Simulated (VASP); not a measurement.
**TiRe: single point with r2SCAN**

Crystal: TiRe.

```
CELL_PARAMETERS angstrom
3.07213 0.00000 0.00000
0.00000 3.07213 0.00000
0.00000 0.00000 3.07213
ATOMIC_POSITIONS crystal
Ti 0.50000 0.50000 0.50000
Re 0.00000 0.00000 0.00000
```

This cell differs from its parent crystal: volume scaled by 0.97.

* Program: VASP 6.6.1
* Task: single point
* Functional: r2SCAN
* Potentials or basis: VASP PAW PBE potentials, release 64 (Ti_sv, Re)
* Cutoff: 520 eV
* k mesh: 14 × 14 × 14
* Occupations: gaussian, width 0.1 eV
* Spin: no spin polarisation
* Dipole correction: no
* Further INCAR settings: ALGO = Normal; EDIFF = 1e-07; NBANDS = 16

* Pressure: 8.6 GPa

Levels at points of the mesh, in eV from the Fermi level:
```csv
k point,band 6,band 7,band 8,band 9,band 10,band 11,band 12,band 13,band 14,band 15
"(0.00, 0.00, 0.00)",-4.52,-4.52,0.02,0.02,0.02,3.40,3.40,5.27,5.27,5.27
"(0.50, 0.00, 0.00)",-2.70,-2.54,-0.27,-0.27,0.03,1.66,1.67,1.67,3.05,4.14
"(0.50, 0.50, 0.00)",-4.66,-2.15,-2.15,1.77,1.77,2.90,3.46,3.59,4.26,5.92
"(0.50, 0.50, 0.50)",-2.78,-2.78,-0.69,-0.69,-0.69,3.62,3.62,4.35,4.35,8.95
```

Run time: 5.5 min on 1 thread of Oxide Virtual Turin-like Processor, with other jobs on the host, peak memory 0.16 GiB.

Caveat: the PAW data sets were made with another functional, which shifts forces and pressure a little; spin-orbit coupling is left out, which moves the levels of the heavy elements.
